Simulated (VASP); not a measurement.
# GdSi2Rh2 with LDA + U: from relaxation to properties, part 3 of 9

What structure and properties does LDA + U give GdSi2Rh2, and how near are they to the measured ones? The start is a computed cell from the Materials Project.

VASP 6.6.1; LDA, DFT+U (Gd f 7 eV, Rh d 4 eV), spin-polarised from a ferromagnetic start; plane waves and PAW (Gd, Si, Rh_pv).

Still holding for the runs below: The cell holds one magnetic atom, so no antiferromagnetic order fits into it. Experiment finds antiferromagnetic order in this phase (below 107 K, arxiv:1612.00781), so this ferromagnetic run describes another state. A U on the itinerant d states of such a compound is hard to justify; it moves the bands at the Fermi level and favours large moments.

So far, moment of the cell, from the last line of the log (μB): step 3 (relaxing cell and atoms (LDA + U)) 7.24. The relaxed cell has a = 3.984, c = 9.851 Å (conventional setting).

## 4. Second relaxation

The basis stayed that of the start cell while the cell moved. A rerun from the cell reached resets it; the error of the finite cutoff stays.

Contents of INCAR:

```
SYSTEM = GdSi2Rh2
PREC = Accurate
ENCUT = 450
EDIFF = 1E-06
NELM = 150
ISMEAR = 1
SIGMA = 0.2
LREAL = .FALSE.
ALGO = Normal
GGA = CA
NBANDS = 37
ISPIN = 2
MAGMOM = 7 0 0 0.6 0.6
LDAU = .TRUE.
LDAUTYPE = 2
LDAUL = 3 -1 2
LDAUU = 7 0 4
LDAUJ = 0 0 0
LDAUPRINT = 1
LASPH = .TRUE.
LMAXMIX = 6
AMIX = 0.2
BMIX = 1E-04
AMIX_MAG = 0.8
BMIX_MAG = 1E-04
LORBIT = 11
LWAVE = .FALSE.
LCHARG = .FALSE.
KPAR = 4
IBRION = 2
NSW = 60
ISIF = 3
EDIFFG = -0.01
```

Contents of POSCAR:

```
GdSi2Rh2
1.0
   -1.9922002934      1.9922002934      4.9256153190
    1.9922002934     -1.9922002934      4.9256153190
    1.9922002934      1.9922002934     -4.9256153190
Gd Si Rh
1 2 2
Direct
    0.0000000000      0.0000000000      0.0000000000
    0.6239806994      0.6239806994      0.0000000000
    0.3760193006      0.3760193006      0.0000000000
    0.7500000000      0.2500000000      0.5000000000
    0.2500000000      0.7500000000      0.5000000000
```

Contents of KPOINTS:

```
Automatic mesh
0
Gamma
7 7 7
0 0 0
```

Potentials, in the order of the species: Gd, Si and Rh_pv (PBE family, release 64).

Started as:

```
> mpirun -np 4 vasp_std
```

Log:

```text
[... set-up lines as in an earlier step ...]
 entering main loop
       N       E                     dE             d eps       ncg     rms          rms(c)
DAV:   1     0.452927845589E+03    0.45293E+03   -0.24966E+04  9536   0.598E+03
DAV:   2     0.142796934469E+02   -0.43865E+03   -0.40631E+03  9248   0.858E+02
DAV:   3    -0.306053102172E+02   -0.44885E+02   -0.43056E+02  9201   0.163E+02
DAV:   4    -0.340692506949E+02   -0.34639E+01   -0.34428E+01 11510   0.326E+01
DAV:   5    -0.342460204230E+02   -0.17677E+00   -0.17648E+00 10477   0.863E+00    0.482E+01
DAV:   6    -0.385315429770E+02   -0.42855E+01   -0.71869E+00  8395   0.113E+02    0.408E+01
DAV:   7    -0.388216600064E+02   -0.29012E+00   -0.19189E+00  9952   0.272E+01    0.382E+01
DAV:   8    -0.388383329156E+02   -0.16673E-01   -0.37007E-01 10370   0.624E+00    0.281E+01
DAV:   9    -0.388545358712E+02   -0.16203E-01   -0.36001E-01  9814   0.608E+00    0.127E+01
DAV:  10    -0.388511311100E+02    0.34048E-02   -0.10439E-01  9374   0.257E+00    0.316E+00
DAV:  11    -0.388533493052E+02   -0.22182E-02   -0.13335E-02  9332   0.816E-01    0.227E+00
DAV:  12    -0.388537638620E+02   -0.41456E-03   -0.23447E-03  9929   0.505E-01    0.167E+00
DAV:  13    -0.388537891226E+02   -0.25261E-04   -0.28326E-03  8888   0.749E-01    0.390E-01
DAV:  14    -0.388538221693E+02   -0.33047E-04   -0.48897E-04 10674   0.229E-01    0.134E-01
DAV:  15    -0.388538073003E+02    0.14869E-04   -0.17211E-04  8712   0.977E-02    0.770E-02
DAV:  16    -0.388538157960E+02   -0.84956E-05   -0.23885E-05  9144   0.347E-02    0.386E-02
DAV:  17    -0.388538190182E+02   -0.32222E-05   -0.37911E-06  7205   0.222E-02    0.212E-02
DAV:  18    -0.388538213329E+02   -0.23148E-05   -0.38969E-06  6136   0.150E-02    0.108E-02
DAV:  19    -0.388538222303E+02   -0.89735E-06   -0.89947E-07  4892   0.935E-03
   1 F= -.38853822E+02 E0= -.38852406E+02  d E =-.388538E+02  mag=     7.2448
 curvature:   0.00 expect dE= 0.000E+00 dE for cont linesearch  0.000E+00
 trial: gam= 0.00000 g(F)=  0.841E-05 g(S)=  0.730E-04 ort = 0.000E+00 (trialstep = 0.100E+01)
 search vector abs. value=  0.814E-04
 bond charge predicted
       N       E                     dE             d eps       ncg     rms          rms(c)
DAV:   1    -0.388560409939E+02   -0.22197E-02   -0.30267E-02  9152   0.276E+00    0.167E+00
DAV:   2    -0.388542002640E+02    0.18407E-02   -0.70631E-03  8738   0.737E-01    0.725E-01
DAV:   3    -0.388539301345E+02    0.27013E-03   -0.98007E-04  9971   0.697E-01    0.437E-01
DAV:   4    -0.388538849497E+02    0.45185E-04   -0.12459E-04 10832   0.154E-01    0.237E-01
DAV:   5    -0.388538531370E+02    0.31813E-04   -0.29484E-05 11192   0.114E-01    0.162E-01
DAV:   6    -0.388538303167E+02    0.22820E-04   -0.31497E-05 11258   0.107E-01    0.176E-01
DAV:   7    -0.388538218235E+02    0.84932E-05   -0.25761E-05 11052   0.744E-02    0.738E-02
DAV:   8    -0.388538219743E+02   -0.15079E-06   -0.10483E-05 10357   0.506E-02    0.121E-02
DAV:   9    -0.388538222682E+02   -0.29389E-06   -0.33423E-06  6176   0.115E-02
   2 F= -.38853822E+02 E0= -.38852409E+02  d E =-.379023E-07  mag=     7.2435
[...]
3 F= -.38853841E+02 E0= -.38852426E+02  d E =-.190275E-04  mag=     7.2442
[...]
4 F= -.38853841E+02 E0= -.38852426E+02  d E =-.191475E-04  mag=     7.2442
 curvature:  -0.22 expect dE=-0.117E-04 dE for cont linesearch -0.274E-05
 ZBRENT: bisectioning
 opt :   0.2184  next Energy=   -38.853857 (dE=-0.351E-04)
 bond charge predicted
       N       E                     dE             d eps       ncg     rms          rms(c)
DAV:   1    -0.388539462742E+02   -0.10413E-03   -0.14073E-03  8955   0.598E-01    0.352E-01
DAV:   2    -0.388538554026E+02    0.90872E-04   -0.34084E-04  8476   0.165E-01    0.144E-01
DAV:   3    -0.388538414441E+02    0.13958E-04   -0.47278E-05  9909   0.157E-01    0.998E-02
DAV:   4    -0.388538392584E+02    0.21857E-05   -0.52066E-06  8607   0.301E-02    0.644E-02
DAV:   5    -0.388538374428E+02    0.18157E-05   -0.11712E-06  4846   0.263E-02    0.322E-02
DAV:   6    -0.388538356738E+02    0.17690E-05   -0.47005E-06  8181   0.424E-02    0.691E-02
DAV:   7    -0.388538353509E+02    0.32289E-06   -0.35598E-06  6509   0.223E-02
   5 F= -.38853835E+02 E0= -.38852420E+02  d E =-.131206E-04  mag=     7.2445
 curvature:  -1.27 expect dE=-0.206E-04 dE for cont linesearch -0.115E-04
 trial: gam=-0.13474 g(F)=  0.904E-05 g(S)=  0.718E-05 ort = 0.272E-04 (trialstep = 0.844E+00)
 search vector abs. value=  0.104E-04
 reached required accuracy - stopping structural energy minimisation
```

It took 4.5 min on 4 MPI ranks of Intel Xeon Platinum 8259CL at 2.50GHz (Skylake/Cascade Lake), shared host; peak memory 1.3 GiB; 18 min of CPU time.

OUTCAR, selected parts (step 4):

```text
  LATTYP: Found a body centered tetragonal cell.
 ALAT       =     3.9844005868
 C/A-ratio  =     2.4724498512

The static configuration has the point symmetry D_4h.

 Found     40 irreducible k-points:

   ENCUT  =  450.0 eV  33.07 Ry    5.75 a.u.   9.81  9.81  9.81*2*pi/ulx,y,z

   NELECT =      56.0000    total number of electrons

atom =   1  type =  1  l = 3

 onsite density matrix

spin component  1

  0.9902  0.0000  0.0002 -0.0000  0.0000  0.0000  0.0000
  0.0000  0.9905 -0.0000 -0.0000 -0.0000 -0.0000 -0.0000
  0.0002 -0.0000  0.9908 -0.0000 -0.0000  0.0000  0.0000
 -0.0000 -0.0000 -0.0000  0.9911 -0.0000  0.0000 -0.0000
  0.0000 -0.0000 -0.0000 -0.0000  0.9908 -0.0000 -0.0002
  0.0000 -0.0000  0.0000  0.0000 -0.0000  0.9910 -0.0000
  0.0000 -0.0000  0.0000 -0.0000 -0.0002 -0.0000  0.9902

spin component  2

  0.0027 -0.0000 -0.0006 -0.0000 -0.0000 -0.0000  0.0000
 -0.0000  0.0030  0.0000  0.0000  0.0000  0.0000  0.0000
 -0.0006  0.0000  0.0038  0.0000 -0.0000  0.0000 -0.0000
 -0.0000  0.0000  0.0000  0.0030  0.0000 -0.0000 -0.0000
 -0.0000  0.0000 -0.0000  0.0000  0.0038  0.0000  0.0006
 -0.0000  0.0000  0.0000 -0.0000  0.0000  0.0045  0.0000
  0.0000  0.0000 -0.0000 -0.0000  0.0006  0.0000  0.0027

 occupancies and eigenvectors

  o =  0.0025  v =  0.0000  0.0000  0.0000  0.0000  0.0000  0.0000  0.0000  0.9143  0.0000  0.4051  0.0000 -0.0000  0.0000  0.0000      0.0000  0.0000  0.0000  0.0000  0.0000  0.0000  0.0000  0.0000  0.0000  0.0000  0.0000  0.0000  0.0000  0.0000
  o =  0.0025  v =  0.0000  0.0000  0.0000  0.0000  0.0000  0.0000  0.0000 -0.0000  0.0000 -0.0000  0.0000 -0.4051  0.0000  0.9143      0.0000  0.0000  0.0000  0.0000  0.0000  0.0000  0.0000  0.0000  0.0000  0.0000  0.0000  0.0000  0.0000  0.0000
  o =  0.0030  v =  0.0000  0.0000  0.0000  0.0000  0.0000  0.0000  0.0000 -0.0000  1.0000  0.0000  0.0000 -0.0000  0.0000 -0.0000      0.0000  0.0000  0.0000  0.0000  0.0000  0.0000  0.0000  0.0000  0.0000  0.0000  0.0000  0.0000  0.0000  0.0000
  o =  0.0030  v =  0.0000  0.0000  0.0000  0.0000  0.0000  0.0000  0.0000 -0.0000 -0.0000 -0.0000  1.0000 -0.0000  0.0000 -0.0000      0.0000  0.0000  0.0000  0.0000  0.0000  0.0000  0.0000  0.0000  0.0000  0.0000  0.0000  0.0000  0.0000  0.0000
  o =  0.0041  v =  0.0000  0.0000  0.0000  0.0000  0.0000  0.0000  0.0000  0.4051  0.0000 -0.9143 -0.0000 -0.0000  0.0000 -0.0000      0.0000  0.0000  0.0000  0.0000  0.0000  0.0000  0.0000  0.0000  0.0000  0.0000  0.0000  0.0000  0.0000  0.0000
  o =  0.0041  v =  0.0000  0.0000  0.0000  0.0000  0.0000  0.0000  0.0000  0.0000  0.0000 -0.0000  0.0000  0.9143 -0.0000  0.4051      0.0000  0.0000  0.0000  0.0000  0.0000  0.0000  0.0000  0.0000  0.0000  0.0000  0.0000  0.0000  0.0000  0.0000
  o =  0.0045  v =  0.0000  0.0000  0.0000  0.0000  0.0000  0.0000  0.0000 -0.0000 -0.0000  0.0000 -0.0000  0.0000  1.0000  0.0000      0.0000  0.0000  0.0000  0.0000  0.0000  0.0000  0.0000  0.0000  0.0000  0.0000  0.0000  0.0000  0.0000  0.0000
  o =  0.9901  v =  0.0000  0.0000  0.0000 -0.0000 -0.3188 -0.0000 -0.9478  0.0000  0.0000  0.0000  0.0000  0.0000  0.0000  0.0000      0.0000  0.0000  0.0000  0.0000  0.0000  0.0000  0.0000  0.0000  0.0000  0.0000  0.0000  0.0000  0.0000  0.0000
  o =  0.9901  v = -0.9478  0.0000  0.3188 -0.0000  0.0000  0.0000  0.0000  0.0000  0.0000  0.0000  0.0000  0.0000  0.0000  0.0000      0.0000  0.0000  0.0000  0.0000  0.0000  0.0000  0.0000  0.0000  0.0000  0.0000  0.0000  0.0000  0.0000  0.0000
  o =  0.9905  v =  0.0000 -1.0000 -0.0000 -0.0000 -0.0000  0.0000 -0.0000  0.0000  0.0000  0.0000  0.0000  0.0000  0.0000  0.0000      0.0000  0.0000  0.0000  0.0000  0.0000  0.0000  0.0000  0.0000  0.0000  0.0000  0.0000  0.0000  0.0000  0.0000
  o =  0.9909  v =  0.0000  0.0000  0.0000  0.0000 -0.9478  0.0000  0.3188  0.0000  0.0000  0.0000  0.0000  0.0000  0.0000  0.0000      0.0000  0.0000  0.0000  0.0000  0.0000  0.0000  0.0000  0.0000  0.0000  0.0000  0.0000  0.0000  0.0000  0.0000
  o =  0.9909  v = -0.3188  0.0000 -0.9478  0.0000 -0.0000 -0.0000 -0.0000  0.0000  0.0000  0.0000  0.0000  0.0000  0.0000  0.0000      0.0000  0.0000  0.0000  0.0000  0.0000  0.0000  0.0000  0.0000  0.0000  0.0000  0.0000  0.0000  0.0000  0.0000
  o =  0.9910  v =  0.0000 -0.0000  0.0000  0.0000 -0.0000 -1.0000  0.0000  0.0000  0.0000  0.0000  0.0000  0.0000  0.0000  0.0000      0.0000  0.0000  0.0000  0.0000  0.0000  0.0000  0.0000  0.0000  0.0000  0.0000  0.0000  0.0000  0.0000  0.0000
  o =  0.9911  v =  0.0000  0.0000 -0.0000 -1.0000 -0.0000 -0.0000  0.0000  0.0000  0.0000  0.0000  0.0000  0.0000  0.0000  0.0000      0.0000  0.0000  0.0000  0.0000  0.0000  0.0000  0.0000  0.0000  0.0000  0.0000  0.0000  0.0000  0.0000  0.0000

atom =   4  type =  3  l = 2

 onsite density matrix

spin component  1

  0.6443  0.0000  0.0000 -0.0000  0.0000
  0.0000  0.7906 -0.0000  0.0000  0.0000
  0.0000 -0.0000  0.7324 -0.0000 -0.0000
 -0.0000  0.0000 -0.0000  0.7906  0.0000
  0.0000  0.0000 -0.0000  0.0000  0.8244

spin component  2

  0.6350 -0.0000  0.0000  0.0000 -0.0000
 -0.0000  0.7879 -0.0000  0.0000 -0.0000
  0.0000 -0.0000  0.7363 -0.0000 -0.0000
  0.0000  0.0000 -0.0000  0.7879  0.0000
 -0.0000 -0.0000 -0.0000  0.0000  0.8240

 occupancies and eigenvectors

[...]
atom =   5  type =  3  l = 2

 onsite density matrix

spin component  1

  0.6443  0.0000  0.0000  0.0000  0.0000
  0.0000  0.7906 -0.0000  0.0000  0.0000
  0.0000 -0.0000  0.7324  0.0000 -0.0000
  0.0000  0.0000  0.0000  0.7906  0.0000
  0.0000  0.0000 -0.0000  0.0000  0.8244

spin component  2

  0.6350 -0.0000  0.0000  0.0000 -0.0000
 -0.0000  0.7879 -0.0000  0.0000  0.0000
  0.0000 -0.0000  0.7363 -0.0000 -0.0000
  0.0000  0.0000 -0.0000  0.7879  0.0000
 -0.0000  0.0000 -0.0000  0.0000  0.8240

 occupancies and eigenvectors

  o =  0.6350  v =  0.0000  0.0000  0.0000  0.0000  0.0000  1.0000  0.0000  0.0000  0.0000  0.0000      0.0000  0.0000  0.0000  0.0000  0.0000  0.0000  0.0000  0.0000  0.0000  0.0000
  o =  0.6443  v =  1.0000  0.0000  0.0000  0.0000  0.0000  0.0000  0.0000  0.0000  0.0000  0.0000      0.0000  0.0000  0.0000  0.0000  0.0000  0.0000  0.0000  0.0000  0.0000  0.0000
  o =  0.7324  v =  0.0000 -0.0000  1.0000 -0.0000  0.0000  0.0000  0.0000  0.0000  0.0000  0.0000      0.0000  0.0000  0.0000  0.0000  0.0000  0.0000  0.0000  0.0000  0.0000  0.0000
  o =  0.7363  v =  0.0000  0.0000  0.0000  0.0000  0.0000  0.0000  0.0000  1.0000 -0.0000  0.0000      0.0000  0.0000  0.0000  0.0000  0.0000  0.0000  0.0000  0.0000  0.0000  0.0000
  o =  0.7879  v =  0.0000  0.0000  0.0000  0.0000  0.0000  0.0000 -0.8998 -0.0000 -0.4364 -0.0000      0.0000  0.0000  0.0000  0.0000  0.0000  0.0000  0.0000  0.0000  0.0000  0.0000
  o =  0.7879  v =  0.0000  0.0000  0.0000  0.0000  0.0000  0.0000 -0.4364  0.0000  0.8998  0.0000      0.0000  0.0000  0.0000  0.0000  0.0000  0.0000  0.0000  0.0000  0.0000  0.0000
  o =  0.7906  v =  0.0000 -0.9073 -0.0000 -0.4204 -0.0000  0.0000  0.0000  0.0000  0.0000  0.0000      0.0000  0.0000  0.0000  0.0000  0.0000  0.0000  0.0000  0.0000  0.0000  0.0000
  o =  0.7906  v =  0.0000 -0.4204  0.0000  0.9073 -0.0000  0.0000  0.0000  0.0000  0.0000  0.0000      0.0000  0.0000  0.0000  0.0000  0.0000  0.0000  0.0000  0.0000  0.0000  0.0000
  o =  0.8240  v =  0.0000  0.0000  0.0000  0.0000  0.0000  0.0000 -0.0000 -0.0000 -0.0000  1.0000      0.0000  0.0000  0.0000  0.0000  0.0000  0.0000  0.0000  0.0000  0.0000  0.0000
  o =  0.8244  v =  0.0000 -0.0000 -0.0000 -0.0000  1.0000  0.0000  0.0000  0.0000  0.0000  0.0000      0.0000  0.0000  0.0000  0.0000  0.0000  0.0000  0.0000  0.0000  0.0000  0.0000

 E-fermi :   8.8936

 spin component 1
 k-point     1 :       0.0000    0.0000    0.0000
  band No.  band energies     occupation
    ...
     28       6.8951      1.00000
     29       6.9420      1.00000
     30       7.8803      1.00000
     31       7.8803      1.00000
     32       8.0450      1.00000
     33       8.9908      0.13765
     34      11.3043     -0.00000
     35      11.3043     -0.00000
     36      11.5038     -0.00000
     37      12.8872     -0.00000

 k-point     2 :       0.1429    0.0000    0.0000
  band No.  band energies     occupation
    ...
     28       6.7372      1.00000
     29       7.0953      1.00000
     30       7.4309      1.00000
     31       7.6634      1.00000
     32       8.1330      1.00000
     33       9.3461     -0.00313
     34      10.1683     -0.00000
     35      10.9274     -0.00000
     36      13.0546      0.00000
     37      13.2514      0.00000

 k-point     3 :       0.2857    0.0000    0.0000
  band No.  band energies     occupation
    ...
     28       6.5213      1.00000
     29       6.6442      1.00000
     30       6.7895      1.00000
     31       7.3410      1.00000
     32       8.7674      0.93349
     33       9.0297      0.04720
     34      10.4757     -0.00000
     35      11.1523     -0.00000
     36      13.1021      0.00000
     37      13.6351      0.00000

 k-point     4 :       0.4286    0.0000   -0.0000
  band No.  band energies     occupation
    ...
     28       5.8351      1.00000
     29       5.8575      1.00000
     30       6.4830      1.00000
     31       7.1297      1.00000
     32       8.6064      1.03038
     33      10.1533     -0.00000
     34      11.4850     -0.00000
     35      11.5591     -0.00000
     36      12.6540     -0.00000
     37      13.2228      0.00000

  Total        0.0026269      0.0026269     -0.0270192      0.0000000      0.0000000      0.0000000
  in kB        0.0538377      0.0538377     -0.5537578      0.0000000      0.0000000      0.0000000
  external PRESSURE =      -0.1486941 kB  Pullay stress =       0.0000000 kB

  energy-cutoff  :      450.00
  volume of cell :       78.17
      direct lattice vectors                 reciprocal lattice vectors
    -1.992077510  1.992077510  4.924821114     0.000000000  0.250994250  0.101526530
     1.992077510 -1.992077510  4.924821114     0.250994250  0.000000000  0.101526530
     1.992077510  1.992077510 -4.924821114     0.250994250  0.250994250  0.000000000

 POSITION                                       TOTAL-FORCE (eV/Angst)
 -----------------------------------------------------------------------------------
      0.00000      0.00000      0.00000        -0.000000     -0.000000      0.000000
      0.00000      0.00000      6.14589         0.000000      0.000000     -0.009680
      0.00000      0.00000      3.70375         0.000000      0.000000      0.009680
      0.00000      1.99208      2.46241        -0.000000     -0.000000     -0.000000
      1.99208      0.00000      2.46241        -0.000000     -0.000000     -0.000000
 -----------------------------------------------------------------------------------
    total drift:                                0.000000     -0.000000     -0.000000

  FREE ENERGIE OF THE ION-ELECTRON SYSTEM (eV)
  ---------------------------------------------------
  free  energy   TOTEN  =       -38.8538353509 eV

  energy  without entropy=      -38.8495898596  energy(sigma->0) =      -38.85242019

 total charge
# of ion       s       p       d       f       tot
--------------------------------------------------
    1        2.028   5.597   0.592   6.952  15.169
    2        0.757   0.911   0.000   0.000   1.669
    3        0.757   0.911   0.000   0.000   1.669
    4        0.389   6.356   7.492   0.000  14.237
    5        0.389   6.356   7.492   0.000  14.237
--------------------------------------------------
tot          4.321  20.132  15.576   6.952  46.980

[... 5 parts as in an earlier step ...]

[... 11 further parts left out ...]
```

CONTCAR:

```
GdSi2Rh2
   1.00000000000000
    -1.9920775099725279    1.9920775099725279    4.9248211139597613
     1.9920775099725279   -1.9920775099725279    4.9248211139597613
     1.9920775099725279    1.9920775099725279   -4.9248211139597613
  Gd              Si              Rh
     1     2     2
Direct
     0.0000000000000000    0.0000000000000000    0.0000000000000000
     0.6239707304108667    0.6239707304108667    0.0000000000000000
     0.3760292695891334    0.3760292695891334    0.0000000000000000
     0.7500000000000000    0.2500000000000000    0.5000000000000000
     0.2500000000000000    0.7500000000000000    0.5000000000000000
```

Little changed from the start: no atom moved by 0.005 Å and no cell edge by 0.1 %.

This step gave:

```
free energy (TOTEN)             : -38.85 eV
energy at zero smearing         : -38.85 eV
Fermi energy                    : 8.894 eV
pressure                        : -0.01487 GPa
SCF cycles over all ionic steps : 46
```

It ends with a largest force of 0.010 eV/Å and a pressure of -0.01 GPa. The volume moved by only 0.03 %, so the volume is settled.

(Part 3 of 9 ends here.)

[Lines on the potential files, build, host, timing and source positions are cut from VASP's logs without a mark.]

[Logs are printed without paths, hosts, clocks, repeated set-up lines and the standing remarks that a program may print on its own settings, such as how far it seeks lower states.]

[Hosts, paths, dates, database ids (printed as entryN), source tags and the programs' standing remarks are cut or masked in the printed files.]

[A measured line is paired with the nearest computed mode of its activity, which favours agreement.]

[In band tables of VASP the shares of atoms and orbitals are scaled to a sum of 1 inside the atoms' spheres.]
